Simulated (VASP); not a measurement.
# LaBRh3 (Pm-3m) in VASP: notebook, part 2 of 2

VASP 6.6.1.

## 3. Single point, r2SCAN

This run uses another cell than the first one, of 14.83 Å³/atom.

POSCAR

```
LaBRh3
1.0
    4.2014775500      0.0000000000      0.0000000000
    0.0000000000      4.2014775500      0.0000000000
    0.0000000000      0.0000000000      4.2014775500
La B Rh
1 1 3
Direct
    0.0000000000      0.0000000000      0.0000000000
    0.5000000000      0.5000000000      0.5000000000
    0.0000000000      0.5000000000      0.5000000000
    0.5000000000      0.0000000000      0.5000000000
    0.5000000000      0.5000000000      0.0000000000
```

INCAR.step1

```
SYSTEM = LaBRh3
ALGO     = Normal         ! electronic algorithm
EDIFF    = 1E-4           ! SCF threshold, eV
ENCUT    = 520            ! plane-wave cutoff, eV
GGA      = PE             ! functional
ISMEAR   = -1             ! smearing method
LASPH    = .TRUE.         ! aspherical terms in the spheres
LCHARG   = .FALSE.        ! write CHGCAR
LREAL    = .FALSE.        ! projectors in reciprocal space
LWAVE    = .TRUE.         ! write WAVECAR
NBANDS   = 38             ! bands
NELM     = 80             ! most SCF steps
PREC     = Accurate       ! precision mode
SIGMA    = 0.1            ! smearing width, eV
```

INCAR.step2

```
SYSTEM = LaBRh3
ALGO     = Normal         ! electronic algorithm
EDIFF    = 1E-7           ! SCF threshold, eV
ENCUT    = 520            ! plane-wave cutoff, eV
ISIF     = 2              ! what is computed and relaxed
ISMEAR   = -1             ! smearing method
ISTART   = 1            
LASPH    = .TRUE.         ! aspherical terms in the spheres
LCHARG   = .FALSE.        ! write CHGCAR
LMIXTAU  = .TRUE.       
LREAL    = .FALSE.        ! projectors in reciprocal space
LWAVE    = .FALSE.        ! write WAVECAR
METAGGA  = R2SCAN         ! meta-GGA
NBANDS   = 38             ! bands
NELM     = 80             ! most SCF steps
PREC     = Accurate       ! precision mode
SIGMA    = 0.1            ! smearing width, eV
```

KPOINTS

```
k-points
0
G
  8 8 8
  0 0 0
```

Potentials or basis: VASP PAW PBE potentials, release 64 (La, B, Rh_pv).

Command:

```
$ cat potpaw_PBE.64/La/POTCAR potpaw_PBE.64/B/POTCAR potpaw_PBE.64/Rh_pv/POTCAR > POTCAR
$ cp INCAR.step1 INCAR
$ mpirun -np 1 vasp_std > vasp.out
$ cp INCAR.step2 INCAR
$ mpirun -np 1 vasp_std > vasp.out
```

OUTCAR:

```text
SYSTEM = LaBRh3
   EDIFF = 1E-7
   ENCUT = 520
   ISIF = 2
   ISMEAR = -1
   ISTART = 1
   LASPH = .TRUE.
   LREAL = .FALSE.
   METAGGA = R2SCAN
   NELM = 80
   PREC = Accurate

 ion  position               nearest neighbor table
   1  0.000  0.000  0.000-   3 2.97   4 2.97   5 2.97   3 2.97   4 2.97   3 2.97   5 2.97   3 2.97
                             4 2.97   5 2.97   4 2.97   5 2.97
   2  0.500  0.500  0.500-   3 2.10   4 2.10   5 2.10   5 2.10   4 2.10   3 2.10
   3  0.000  0.500  0.500-   2 2.10   2 2.10   4 2.97   5 2.97   1 2.97   5 2.97   1 2.97   4 2.97
                             1 2.97   1 2.97   4 2.97   5 2.97   5 2.97   4 2.97
   4  0.500  0.000  0.500-   2 2.10   2 2.10   3 2.97   5 2.97   1 2.97   5 2.97   1 2.97   3 2.97
                             5 2.97   5 2.97   1 2.97   3 2.97   1 2.97   3 2.97
   5  0.500  0.500  0.000-   2 2.10   2 2.10   3 2.97   4 2.97   1 2.97   3 2.97   4 2.97   1 2.97
                             4 2.97   4 2.97   1 2.97   3 2.97   3 2.97   1 2.97

  LATTYP: Found a simple cubic cell.
 ALAT       =     4.2014775500

  Lattice vectors:

 A1 = (   4.2014775500,   0.0000000000,   0.0000000000)
 A2 = (   0.0000000000,   4.2014775500,   0.0000000000)
 A3 = (   0.0000000000,   0.0000000000,   4.2014775500)

Analysis of symmetry for initial positions (statically):
=====================================================================
 Subroutine PRICEL returns:
 Original cell was already a primitive cell.

 Routine SETGRP: Setting up the symmetry group for a
 simple cubic supercell.

 Subroutine GETGRP returns: Found 48 space group operations
 (whereof 48 operations were pure point group operations)
 out of a pool of 48 trial point group operations.

The static configuration has the point symmetry O_h .

Analysis of symmetry for dynamics (positions and initial velocities):
[... 136 lines left out ...]
     AMIX     =   0.40;   BMIX     =  1.00
     AMIX_MAG =   1.60;   BMIX_MAG =  1.00
  volume/ion in A,a.u.               =      14.83       100.10
  Fermi-wavevector in a.u.,A,eV,Ry     =   1.516899  2.866524 31.306786  2.300984
  Thomas-Fermi vector in A             =   2.626227
   LORBIT       =      0    0 simple, 1 ext, 2 COOP (PROOUT), +10 PAW based schemes
   METAGGA = R2SCAN    functional components
   LHFCALC =     F    Hartree Fock is set to
   AEXX    =    0.0000 exact exchange contribution
   IVDW    =     0    specifies the selected vdW correction
   LEPSILON=     F    determine dielectric tensor
   LRPA    =     F    only Hartree local field effects (RPA)
 non-spin polarized calculation
  energy-cutoff  :      520.00
  volume of cell :       74.17
 maximum number of plane-waves:      2016
 NGX is ok and might be reduce to    32
   NGX = 15   NGY = 15   NGZ = 15

 number of electron      58.9999968 magnetization

 Free energy of the ion-electron system (eV)
  ---------------------------------------------------
  ext. energy  EPLUGINS =         0.00000000
  ---------------------------------------------------
  free energy    TOTEN  =      -113.17204988 eV

  energy without entropy =     -113.07588993  energy(sigma->0) =     -113.12396991

 E-fermi :  10.8235     XC(G=0): -13.7456

 val. band max:       10.8186711106   @ k =   0.5000   0.3750   0.3750
 cond. band min:      10.8246707877   @ k =   0.2500   0.2500   0.1250
 fundamental gap:      0.0059996770
 Fermi energy:        10.8235086060

 k-point     1 :       0.0000    0.0000    0.0000
  band No.  band energies     occupation
      1     -36.9477      2.00000
      2     -36.9477      2.00000
      3     -36.9477      2.00000
      4     -36.4911      2.00000
      5     -36.4911      2.00000
      6     -36.4911      2.00000
[... 973 lines left out ...]
     37      14.9201      0.00000
     38      15.0108      0.00000

 [... further k-points ...]

------------------------ aborting loop because EDIFF is reached ----------------------------------------

  FORCE on cell =-STRESS in cart. coord.  units (eV):
  Direction    XX          YY          ZZ          XY          YZ          ZX
  --------------------------------------------------------------------------------------
  -------------------------------------------------------------------------------------
  Total        3.7644726      3.7644726      3.7644726     -0.0000000     -0.0000000      0.0000000
  in kB       81.3220999     81.3220999     81.3220999     -0.0000000     -0.0000000      0.0000000
  external PRESSURE =      81.3220999 kB  Pullay stress =       0.0000000 kB

 VOLUME and BASIS-vectors are now :
 -----------------------------------------------------------------------------
  energy-cutoff  :      520.00
  volume of cell :       74.17
      direct lattice vectors                 reciprocal lattice vectors
     4.201477550  0.000000000  0.000000000     0.238011506  0.000000000  0.000000000
     0.000000000  4.201477550  0.000000000     0.000000000  0.238011506  0.000000000
     0.000000000  0.000000000  4.201477550     0.000000000  0.000000000  0.238011506

 POSITION                                       TOTAL-FORCE (eV/Angst)
 -----------------------------------------------------------------------------------
      0.00000      0.00000      0.00000         0.000000      0.000000      0.000000
      2.10074      2.10074      2.10074         0.000000      0.000000      0.000000
      0.00000      2.10074      2.10074         0.000000      0.000000      0.000000
      2.10074      0.00000      2.10074         0.000000      0.000000      0.000000
      2.10074      2.10074      0.00000         0.000000      0.000000      0.000000
 -----------------------------------------------------------------------------------
    total drift:                                0.000000     -0.000000     -0.000000

  FREE ENERGIE OF THE ION-ELECTRON SYSTEM (eV)
  ---------------------------------------------------
  free  energy   TOTEN  =      -113.1720498848 eV

  energy  without entropy=     -113.0758899262  energy(sigma->0) =     -113.12396991
```

OUTCAR.step1:

```text
SYSTEM = LaBRh3
   EDIFF = 1E-4
   ENCUT = 520
   GGA = PE
   ISMEAR = -1
   LASPH = .TRUE.
[... 1220 lines left out ...]
      0.00000      2.10074      2.10074         0.000000      0.000000      0.000000
      2.10074      0.00000      2.10074         0.000000      0.000000      0.000000
      2.10074      2.10074      0.00000         0.000000      0.000000      0.000000
 -----------------------------------------------------------------------------------
    total drift:                                0.000000     -0.000000     -0.000000

  FREE ENERGIE OF THE ION-ELECTRON SYSTEM (eV)
  ---------------------------------------------------
  free  energy   TOTEN  =       -36.7237534958 eV

  energy  without entropy=      -36.6232777154  energy(sigma->0) =      -36.67351561
```

OSZICAR.step1:

```text
N       E                     dE             d eps       ncg     rms          rms(c)
DAV:   1     0.634317156915E+03    0.63432E+03   -0.31688E+04  3652   0.239E+03
DAV:   2     0.390397641041E+02   -0.59528E+03   -0.56096E+03  2748   0.526E+02
DAV:   3    -0.344276654908E+02   -0.73467E+02   -0.67303E+02  3524   0.152E+02
DAV:   4    -0.395870662453E+02   -0.51594E+01   -0.50947E+01  4752   0.456E+01
DAV:   5    -0.397686875883E+02   -0.18162E+00   -0.18085E+00  3924   0.610E+00    0.220E+01
DAV:   6    -0.377496311019E+02    0.20191E+01   -0.40864E+01  3872   0.405E+01    0.818E+00
DAV:   7    -0.367436291880E+02    0.10060E+01   -0.82452E+00  4176   0.202E+01    0.474E+00
DAV:   8    -0.367315812928E+02    0.12048E-01   -0.46249E-01  4576   0.412E+00    0.166E+00
DAV:   9    -0.367210555294E+02    0.10526E-01   -0.64857E-02  4050   0.185E+00    0.460E-01
DAV:  10    -0.367226343274E+02   -0.15788E-02   -0.60416E-03  3804   0.452E-01    0.122E-01
DAV:  11    -0.367233654777E+02   -0.73115E-03   -0.25005E-03  3674   0.215E-01    0.867E-02
DAV:  12    -0.367236322499E+02   -0.26677E-03   -0.64392E-04  3236   0.117E-01    0.545E-02
DAV:  13    -0.367237510359E+02   -0.11879E-03   -0.69917E-04  3276   0.113E-01    0.712E-03
DAV:  14    -0.367237534958E+02   -0.24599E-05   -0.27202E-05  2014   0.438E-02
   1 F= -.36723753E+02 E0= -.36673516E+02  d E =-.100476E+00
```

It took 7.6 min on 1 thread of Oxide Virtual Turin-like, shared host; peak memory 0.23 GiB.

What came out:

```yaml
Free_energy: -113.1720 eV
Pressure: 8.1 GPa
Band_gap_on_the_k_mesh: zero (an odd number of electrons rules out a gap without spin polarisation)
```

Caveat: the cell stands under pressure; the PAW data sets were made with another functional, which shifts forces and pressure a little; spin-orbit coupling is left out, which moves the levels of the heavy elements.
